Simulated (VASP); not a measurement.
Set up this calculation in VASP 6.6.1, as the native input.

* Task: relaxation of cell and atoms
* Functional: PBEsol
* Potentials or basis: VASP PAW PBE potentials, release 64 (Mn_pv, Se)
* Cutoff: 600 eV
* k mesh: 14 × 14 × 14
* Occupations: gaussian, width 0.1 eV
* Spin: collinear spin, ferromagnetic start
* Starting moments: [4.6, 0.11] μB
* Dipole correction: no
* Further INCAR settings: ALGO = Normal; EDIFF = 1e-06; IBRION = 2; EDIFFG = -0.005; NSW = 70; ISIF = 3

The structure of MnSe lies in POSCAR:

```
MnSe
1.0
    0.0000000000      2.6908946369      2.6908946369
    2.6908946369      0.0000000000      2.6908946369
    2.6908946369      2.6908946369      0.0000000000
Mn Se
1 1
Direct
    0.0000000000      0.0000000000      0.0000000000
    0.5000000000      0.5000000000      0.5000000000
```

The input as run:

INCAR

```
PREC = Accurate
ENCUT = 600
EDIFF = 1E-6
ISMEAR = 0
SIGMA = 0.1
LREAL = F
LASPH = T
NELM = 150
ALGO = Normal
ISIF = 3
LWAVE = F
LCHARG = F
ISPIN = 2
MAGMOM = 4.6 0.11
LORBIT = 11
LMAXMIX = 4
GGA = PS
IBRION = 2
NSW = 70
EDIFFG = -0.005
```

KPOINTS

```
Automatic mesh
0
Gamma
  14 14 14
```

Potentials or basis: VASP PAW PBE potentials, release 64 (Mn_pv, Se).

The run is started by

```console
$ cat potpaw_PBE.64/Mn_pv/POTCAR potpaw_PBE.64/Se/POTCAR > POTCAR
$ mpirun -np 1 vasp_std > vasp.out
```

It gave:

The relaxed volume is 18.09 Å³/atom, the relaxed cell is a = 3.712 Å, b = 3.712 Å, c = 3.712 Å, α = 60.00°, β = 60.00°, γ = 60.00° and the space group after relaxing (to 0.1 Å) is Fm-3m (No. 225). The energy gained by relaxing is 20.4 meV/atom. The ionic steps are 3 and the pressure after relaxing is 0.0 GPa. The net moment is 4.39 μB per cell. The site moments are Mn +4.02; Se +0.07 μB and the valence electrons inside the program's atomic spheres are Mn 11.42; Se 3.90.

Caveat: the PAW data sets were made with another functional, which shifts forces and pressure a little; a cell with one magnetic atom can't hold antiferromagnetic order, which such compounds often take.

It took 5.6 min on 1 thread of Intel(R) Xeon(R) Platinum 8259CL CPU @ 2.50GHz (Skylake/Cascade Lake), with other jobs on the host, peak memory 0.28 GiB.
